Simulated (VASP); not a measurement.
# HfPbO3 (Pm-3m) in VASP: a series of runs

The runs below take HfPbO3 through single point, with PBEsol.

All numbers are computed with VASP 6.6.1; they aren't measurements. Logs are shortened: lines on timing, memory, paths and dates and some standing lists are left out, and cuts for length are marked.

### Step 1. The structure

The structure is cubic, space group Pm-3m (No. 221). Conventional cell: a = 3.991 Å, b = 3.991 Å, c = 3.991 Å, α = 90.00°, β = 90.00°, γ = 90.00°. Hf (site symmetry m-3m) is surrounded by 6 O at 2.00 Å. Pb (site symmetry m-3m) has 12 O at 2.82 Å as nearest neighbours. O (site symmetry 4/mmm) is surrounded by 2 Hf at 2.00 Å.

The cell comes from a database or a generator and needn't be the stable form of this composition.

### Step 2. Single point, PBEsol

The input, INCAR:

```
SYSTEM = HfPbO3
  PREC = Accurate
  ENCUT = 520
  EDIFF = 1E-6
  ISMEAR = 0
  SIGMA = 0.02
  LREAL = .False.
  LASPH = .True.
  NELM = 100
  ALGO = Normal
  ISIF = 2
  LWAVE = .False.
  LCHARG = .True.
  GGA = PS
  LELF = .True.
  LVHAR = .True.
  NBANDS = 29
```

The input, KPOINTS:

```
regular mesh
0
Gamma
  8 8 8
  0 0 0
```

The input, POSCAR:

```
HfPbO3
1.0
    3.9913848403      0.0000000000      0.0000000000
    0.0000000000      3.9913848403      0.0000000000
    0.0000000000      0.0000000000      3.9913848403
Hf Pb O
1 1 3
Direct
    0.5000000000      0.5000000000      0.5000000000
    0.0000000000      0.0000000000      0.0000000000
    0.0000000000      0.5000000000      0.5000000000
    0.5000000000      0.0000000000      0.5000000000
    0.5000000000      0.5000000000      0.0000000000
```

Potentials or basis: VASP PAW PBE potentials, release 64 (Hf_pv, Pb_d, O).

The run is started by

```sh
$ cat potpaw_PBE.64/Hf_pv/POTCAR potpaw_PBE.64/Pb_d/POTCAR potpaw_PBE.64/O/POTCAR > POTCAR
$ mpirun -np 1 vasp_std > vasp.out
```

OUTCAR:

```text
SYSTEM = HfPbO3
   PREC = Accurate
   ENCUT = 520
   EDIFF = 1E-6
   ISMEAR = 0
   LREAL = .False.
   LASPH = .True.
   NELM = 100
   ISIF = 2
   GGA = PS

 ion  position               nearest neighbor table
   1  0.500  0.500  0.500-   3 2.00   4 2.00   5 2.00   5 2.00   4 2.00   3 2.00   2 3.46   2 3.46
                             2 3.46   2 3.46   2 3.46   2 3.46   2 3.46   2 3.46
   2  0.000  0.000  0.000-   3 2.82   4 2.82   5 2.82   3 2.82   4 2.82   3 2.82   5 2.82   3 2.82
                             4 2.82   5 2.82   4 2.82   5 2.82   1 3.46   1 3.46   1 3.46   1 3.46
   3  0.000  0.500  0.500-   1 2.00   1 2.00   2 2.82   2 2.82   2 2.82   2 2.82
   4  0.500  0.000  0.500-   1 2.00   1 2.00   2 2.82   2 2.82   2 2.82   2 2.82
   5  0.500  0.500  0.000-   1 2.00   1 2.00   2 2.82   2 2.82   2 2.82   2 2.82

  LATTYP: Found a simple cubic cell.
 ALAT       =     3.9913848403

  Lattice vectors:

 A1 = (   3.9913848403,   0.0000000000,   0.0000000000)
 A2 = (   0.0000000000,   3.9913848403,   0.0000000000)
 A3 = (   0.0000000000,   0.0000000000,   3.9913848403)

Analysis of symmetry for initial positions (statically):
=====================================================================
 Subroutine PRICEL returns:
 Original cell was already a primitive cell.

 Routine SETGRP: Setting up the symmetry group for a
 simple cubic supercell.

 Subroutine GETGRP returns: Found 48 space group operations
 (whereof 48 operations were pure point group operations)
 out of a pool of 48 trial point group operations.

The static configuration has the point symmetry O_h .

Analysis of symmetry for dynamics (positions and initial velocities):
=====================================================================
 Subroutine PRICEL returns:
 Original cell was already a primitive cell.

 Routine SETGRP: Setting up the symmetry group for a
 simple cubic supercell.

 Subroutine GETGRP returns: Found 48 space group operations
 (whereof 48 operations were pure point group operations)
 out of a pool of 48 trial point group operations.

The dynamic configuration has the point symmetry O_h .

 Subroutine INISYM returns: Found 48 space group operations
 (whereof 48 operations are pure point group operations),
 and found     1 'primitive' translations

----------------------------------------------------------------------------------------

                                     Primitive cell

  volume of cell :      63.5874

  direct lattice vectors                    reciprocal lattice vectors
     3.991384840  0.000000000  0.000000000     0.250539610  0.000000000  0.000000000
     0.000000000  3.991384840  0.000000000     0.000000000  0.250539610  0.000000000
     0.000000000  0.000000000  3.991384840     0.000000000  0.000000000  0.250539610

  length of vectors
     3.991384840  3.991384840  3.991384840     0.250539610  0.250539610  0.250539610

  position of ions in fractional coordinates (direct lattice)
     0.500000000  0.500000000  0.500000000
     0.000000000  0.000000000  0.000000000
     0.000000000  0.500000000  0.500000000
     0.500000000  0.000000000  0.500000000
     0.500000000  0.500000000  0.000000000

  ion indices of the primitive-cell ions
   primitive index   ion index
                 1           1
                 2           2
                 3           3
                 4           4
                 5           5

----------------------------------------------------------------------------------------

 KPOINTS: regular mesh

Automatic generation of k-mesh.
 Grid dimensions read from file:
 generate k-points for:    8    8    8

 Generating k-lattice:

  Cartesian coordinates                     Fractional coordinates (reciprocal lattice)
     0.031317451  0.000000000  0.000000000     0.125000000  0.000000000  0.000000000
     0.000000000  0.031317451  0.000000000     0.000000000  0.125000000  0.000000000
     0.000000000  0.000000000  0.031317451     0.000000000  0.000000000  0.125000000

  Length of vectors
     0.031317451  0.031317451  0.031317451

  Shift w.r.t. Gamma in fractional coordinates (k-lattice)
     0.000000000  0.000000000  0.000000000

 Subroutine IBZKPT returns following result:
 ===========================================

 Found     35 irreducible k-points:

 Following reciprocal coordinates:
            Coordinates               Weight
  0.000000  0.000000  0.000000      1.000000
  0.125000  0.000000  0.000000      6.000000
  0.250000  0.000000  0.000000      6.000000
  0.375000  0.000000  0.000000      6.000000
  0.500000  0.000000  0.000000      3.000000
  0.125000  0.125000  0.000000     12.000000
[... 16 lines left out ...]
  0.375000  0.375000  0.125000     24.000000
  0.500000  0.375000  0.125000     24.000000
 [... further k-points ...]
   k-points           NKPTS =     35   k-points in BZ     NKDIM =     35   number of bands    NBANDS=     29
   number of dos      NEDOS =    301   number of ions     NIONS =      5
   total plane-waves  NPLWV =  27000
   dimension x,y,z NGX =    30 NGY =   30 NGZ =   30
   dimension x,y,z NGXF=    60 NGYF=   60 NGZF=   60
   ions per type =               1   1   3
   NGX,Y,Z   is equivalent  to a cutoff of  12.50, 12.50, 12.50 a.u.
   NGXF,Y,Z  is equivalent  to a cutoff of  24.99, 24.99, 24.99 a.u.
 SYSTEM =  HfPbO3
   PREC   = accura    normal or accurate (medium, high low for compatibility)
   ISTART =      0    job   : 0-new  1-cont  2-samecut
   ICHARG =      2    charge: 1-file 2-atom 10-const
   ISPIN  =      1    spin polarized calculation?
   LNONCOLLINEAR =      F non collinear calculations
   LSORBIT =      F    spin-orbit coupling
   LASPH  =      T    aspherical Exc in radial PAW
   ENCUT  =  520.0 eV  38.22 Ry    6.18 a.u.   7.42  7.42  7.42*2*pi/ulx,y,z
   NELM   =    100;   NELMIN=  2; NELMDL= -5     # of ELM steps
   EDIFF  = 0.1E-05   stopping-criterion for ELM
   LREAL  =      F    real-space projection
   EDIFFG = 0.1E-04   stopping-criterion for IOM
   NSW    =      0    number of steps for IOM
   IBRION =     -1    ionic relax: 0-MD 1-quasi-New 2-CG
   NFREE  =      0    steps in history (QN), initial steepest desc. (CG)
   ISIF   =      2    stress and relaxation
   ISYM   =      2    0-nonsym 1-usesym 2-fastsym
   POTIM  = 0.5000    time-step for ionic-motion
   TEBEG  =    0.0;   TEEND  =   0.0 temperature during run
   PSTRESS=    0.0 pullay stress
   NELECT =      42.0000    total number of electrons
   NUPDOWN=      -1.0000    fix difference up-down
   EMIN   =  10.00;   EMAX   =-10.00  energy-range for DOS
   EFERMI =   0.00;   METHOD = LEGACY
   ISMEAR =     0;   SIGMA  =   0.02  broadening in eV -4-tet -1-fermi 0-gaus
   EFERMI_NEDOS =   21; number of points for ismear=-14 and -15
   IALGO  =     38    algorithm
   IMIX   =      4    mixing-type and parameters
     AMIX     =   0.40;   BMIX     =  1.00
     AMIX_MAG =   1.60;   BMIX_MAG =  1.00
  volume/ion in A,a.u.               =      12.72        85.82
  Fermi-wavevector in a.u.,A,eV,Ry     =   1.425720  2.694221 27.656267  2.032678
  Thomas-Fermi vector in A             =   2.546074
   LORBIT       =      0    0 simple, 1 ext, 2 COOP (PROOUT), +10 PAW based schemes
   GGA     = PS    functional components
   LHFCALC =     F    Hartree Fock is set to
   AEXX    =    0.0000 exact exchange contribution
   IVDW    =     0    specifies the selected vdW correction
   LEPSILON=     F    determine dielectric tensor
   LRPA    =     F    only Hartree local field effects (RPA)
 non-spin polarized calculation
 Gauss-broadening in eV      SIGMA  =   0.02
  energy-cutoff  :      520.00
  volume of cell :       63.59
 maximum number of plane-waves:      1747
 NGX is ok and might be reduce to    30
   NGX = 15   NGY = 15   NGZ = 15

 number of electron      41.9999985 magnetization

 Free energy of the ion-electron system (eV)
  ---------------------------------------------------
  ext. energy  EPLUGINS =         0.00000000
  ---------------------------------------------------
  free energy    TOTEN  =       -42.73631249 eV

  energy without entropy =      -42.73631249  energy(sigma->0) =      -42.73631249

 E-fermi :   5.2868     XC(G=0): -11.8612

 val. band max:        5.1985741005   @ k =   0.5000   0.0000   0.0000
 cond. band min:       7.5940957453   @ k =   0.5000   0.0000   0.0000
 fundamental gap:      2.3955216448
 Fermi energy:         5.2868136333

 k-point     1 :       0.0000    0.0000    0.0000
  band No.  band energies     occupation
      1     -23.2234      2.00000
      2     -23.2234      2.00000
      3     -23.2234      2.00000
      4     -12.6118      2.00000
      5     -11.7291      2.00000
      6     -11.7291      2.00000
[... 21 lines left out ...]
     28      14.2523      0.00000
     29      14.2523      0.00000

 k-point     2 :       0.1250    0.0000    0.0000
  band No.  band energies     occupation
      1     -23.2613      2.00000
      2     -23.2223      2.00000
      3     -23.2223      2.00000
      4     -12.5181      2.00000
      5     -11.7052      2.00000
      6     -11.6250      2.00000
[... 21 lines left out ...]
     28      14.4203      0.00000
     29      15.0162      0.00000

 k-point     3 :       0.2500    0.0000    0.0000
  band No.  band energies     occupation
      1     -23.3504      2.00000
      2     -23.2196      2.00000
      3     -23.2196      2.00000
      4     -12.3345      2.00000
      5     -11.6439      2.00000
      6     -11.3195      2.00000
[... 21 lines left out ...]
     28      14.7422      0.00000
     29      15.6944      0.00000

 k-point     4 :       0.3750    0.0000    0.0000
  band No.  band energies     occupation
      1     -23.4364      2.00000
      2     -23.2169      2.00000
      3     -23.2169      2.00000
      4     -12.1977      2.00000
      5     -11.5748      2.00000
      6     -10.9677      2.00000
[... 597 lines left out ...]
     28      16.2332      0.00000
     29      17.8545      0.00000

 k-point    23 :       0.3750    0.3750    0.1250
  band No.  band energies     occupation
      1     -23.4264      2.00000
      2     -23.4250      2.00000
      3     -23.2471      2.00000
      4     -11.8535      2.00000
      5     -10.8292      2.00000
      6     -10.7806      2.00000
[... 21 lines left out ...]
     28      16.2179      0.00000
     29      18.0208      0.00000

 k-point    24 :       0.5000    0.3750    0.1250
  band No.  band energies     occupation
      1     -23.4600      2.00000
      2     -23.4241      2.00000
      3     -23.2459      2.00000
      4     -11.8614      2.00000
      5     -10.7816      2.00000
      6     -10.6678      2.00000
[... 21 lines left out ...]
     28      16.0837      0.00000
     29      18.2522      0.00000

 [... further k-points ...]

------------------------ aborting loop because EDIFF is reached ----------------------------------------

  FORCE on cell =-STRESS in cart. coord.  units (eV):
  Direction    XX          YY          ZZ          XY          YZ          ZX
  --------------------------------------------------------------------------------------
  -------------------------------------------------------------------------------------
  Total        7.4523536      7.4523536      7.4523536     -0.0000000     -0.0000000      0.0000000
  in kB      187.7730348    187.7730348    187.7730348     -0.0000000     -0.0000000      0.0000000
  external PRESSURE =     187.7730348 kB  Pullay stress =       0.0000000 kB

 VOLUME and BASIS-vectors are now :
 -----------------------------------------------------------------------------
  energy-cutoff  :      520.00
  volume of cell :       63.59
      direct lattice vectors                 reciprocal lattice vectors
     3.991384840  0.000000000  0.000000000     0.250539610  0.000000000  0.000000000
     0.000000000  3.991384840  0.000000000     0.000000000  0.250539610  0.000000000
     0.000000000  0.000000000  3.991384840     0.000000000  0.000000000  0.250539610

 POSITION                                       TOTAL-FORCE (eV/Angst)
 -----------------------------------------------------------------------------------
      1.99569      1.99569      1.99569         0.000000      0.000000      0.000000
      0.00000      0.00000      0.00000         0.000000      0.000000      0.000000
      0.00000      1.99569      1.99569         0.000000      0.000000      0.000000
      1.99569      0.00000      1.99569         0.000000      0.000000      0.000000
      1.99569      1.99569      0.00000         0.000000      0.000000      0.000000
 -----------------------------------------------------------------------------------
    total drift:                                0.000000      0.000000     -0.000000

  FREE ENERGIE OF THE ION-ELECTRON SYSTEM (eV)
  ---------------------------------------------------
  free  energy   TOTEN  =       -42.7363124853 eV

  energy  without entropy=      -42.7363124853  energy(sigma->0) =      -42.73631249
```

Run time: 27 s. Hardware: 1 thread of Intel Xeon Platinum 8559C (Emerald Rapids), shared host; peak memory 0.21 GiB.

Results:

- Free energy: -42.7363 eV
- Pressure: 18.8 GPa
- Band gap on the k mesh: 2.40 eV, direct

Caveat: so large a pressure means that the cell lies far from this level's equilibrium, or that cutoff or potentials fall short; the potentials were made for another functional, which shifts forces and pressure; spin-orbit coupling is left out, which as a rule narrows the gap of such compounds by several tenths of an eV. A k mesh can miss the band edges.

### Step 3. Single point, PBEsol

This run uses another cell than the first one, of 13.14 Å³/atom, 1.033 times its volume.

The input, INCAR:

```
  PREC = Accurate
  ENCUT = 520
  EDIFF = 1E-6
  ISMEAR = 0
  SIGMA = 0.02
  LREAL = F
  LASPH = T
  NELM = 60
  ALGO = Normal
  ISIF = 2
  LWAVE = F
  LCHARG = F
  GGA = PS
  NBANDS = 29
```

The input, KPOINTS:

```
regular mesh
0
Gamma
  8 8 8
```

POSCAR: that of step 2 with these lines changed.

```diff
@@ -2,5 +2,5 @@
 1.0
-    3.9913848403      0.0000000000      0.0000000000
-    0.0000000000      3.9913848403      0.0000000000
-    0.0000000000      0.0000000000      3.9913848403
+    4.0347728573      0.0000000000      0.0000000000
+    0.0000000000      4.0347728573      0.0000000000
+    0.0000000000      0.0000000000      4.0347728573
 Hf Pb O
```

Potentials or basis: VASP PAW PBE potentials, release 64 (Hf_pv, Pb_d, O).

The run is started by

```sh
$ cat potpaw_PBE.64/Hf_pv/POTCAR potpaw_PBE.64/Pb_d/POTCAR potpaw_PBE.64/O/POTCAR > POTCAR
$ mpirun -np 1 vasp_std > vasp.out
```

OUTCAR:

```text
PREC = Accurate
   ENCUT = 520
   EDIFF = 1E-6
   ISMEAR = 0
   LREAL = F
   LASPH = T
   NELM = 60
   ISIF = 2
   GGA = PS

 ion  position               nearest neighbor table
   1  0.500  0.500  0.500-   3 2.02   4 2.02   5 2.02   5 2.02   4 2.02   3 2.02   2 3.49   2 3.49
                             2 3.49   2 3.49   2 3.49   2 3.49   2 3.49   2 3.49
   2  0.000  0.000  0.000-   3 2.85   4 2.85   5 2.85   3 2.85   4 2.85   3 2.85   5 2.85   3 2.85
                             4 2.85   5 2.85   4 2.85   5 2.85   1 3.49   1 3.49   1 3.49   1 3.49
   3  0.000  0.500  0.500-   1 2.02   1 2.02   2 2.85   2 2.85   2 2.85   2 2.85
   4  0.500  0.000  0.500-   1 2.02   1 2.02   2 2.85   2 2.85   2 2.85   2 2.85
   5  0.500  0.500  0.000-   1 2.02   1 2.02   2 2.85   2 2.85   2 2.85   2 2.85

  LATTYP: Found a simple cubic cell.
 ALAT       =     4.0347728573

  Lattice vectors:

 A1 = (   4.0347728573,   0.0000000000,   0.0000000000)
 A2 = (   0.0000000000,   4.0347728573,   0.0000000000)
 A3 = (   0.0000000000,   0.0000000000,   4.0347728573)

Analysis of symmetry for initial positions (statically):
=====================================================================
[... 183 lines left out ...]
 fundamental gap:      2.3988590242
 Fermi energy:         4.9757268588

 k-point     1 :       0.0000    0.0000    0.0000
  band No.  band energies     occupation
      1     -23.6685      2.00000
      2     -23.6685      2.00000
      3     -23.6685      2.00000
      4     -12.7611      2.00000
      5     -11.9248      2.00000
      6     -11.9248      2.00000
[... 757 lines left out ...]
     28      15.3289      0.00000
     29      17.6262      0.00000

 [... further k-points ...]

------------------------ aborting loop because EDIFF is reached ----------------------------------------

  FORCE on cell =-STRESS in cart. coord.  units (eV):
  Direction    XX          YY          ZZ          XY          YZ          ZX
  --------------------------------------------------------------------------------------
  -------------------------------------------------------------------------------------
  Total        4.4547703      4.4547703      4.4547703      0.0000000     -0.0000000      0.0000000
  in kB      108.6622340    108.6622340    108.6622340      0.0000000     -0.0000000      0.0000000
  external PRESSURE =     108.6622340 kB  Pullay stress =       0.0000000 kB

 VOLUME and BASIS-vectors are now :
 -----------------------------------------------------------------------------
  energy-cutoff  :      520.00
  volume of cell :       65.68
      direct lattice vectors                 reciprocal lattice vectors
     4.034772857  0.000000000  0.000000000     0.247845427  0.000000000  0.000000000
     0.000000000  4.034772857  0.000000000     0.000000000  0.247845427  0.000000000
     0.000000000  0.000000000  4.034772857     0.000000000  0.000000000  0.247845427

 POSITION                                       TOTAL-FORCE (eV/Angst)
 -----------------------------------------------------------------------------------
      2.01739      2.01739      2.01739         0.000000      0.000000      0.000000
      0.00000      0.00000      0.00000         0.000000      0.000000      0.000000
      0.00000      2.01739      2.01739         0.000000      0.000000      0.000000
      2.01739      0.00000      2.01739         0.000000      0.000000      0.000000
      2.01739      2.01739      0.00000         0.000000      0.000000      0.000000
 -----------------------------------------------------------------------------------
    total drift:                                0.000000      0.000000     -0.000000

  FREE ENERGIE OF THE ION-ELECTRON SYSTEM (eV)
  ---------------------------------------------------
  free  energy   TOTEN  =       -42.9316613063 eV

  energy  without entropy=      -42.9316613063  energy(sigma->0) =      -42.93166131
```

Wall time 26 s (1 thread of Intel Xeon Platinum 8559C (Emerald Rapids), shared host); peak memory 0.21 GiB.

Results:

```yaml
Free_energy: -42.9317 eV
Pressure: 10.9 GPa
Band_gap_on_the_k_mesh: 2.40 eV, direct
```

Levels at points of the mesh, in eV from the valence-band top:
| k point | band 19 | band 20 | band 21 | band 22 | band 23 | band 24 |
| --- | --- | --- | --- | --- | --- | --- |
| (0.00, 0.00, 0.00) | -0.53 | -0.53 | -0.53 | 4.16 | 4.16 | 4.16 |
| (0.50, 0.00, 0.00) | -0.59 | -0.59 | 0.00 | 2.40 | 4.20 | 5.44 |
| (0.50, 0.50, 0.00) | -1.59 | -1.01 | -0.19 | 4.45 | 4.67 | 4.67 |
| (0.50, 0.50, 0.50) | -0.23 | -0.23 | -0.23 | 6.07 | 6.07 | 6.07 |

Caveat: the PAW data sets were made with another functional, which shifts forces and pressure a little; spin-orbit coupling is left out, which as a rule narrows the gap of such compounds by several tenths of an eV.
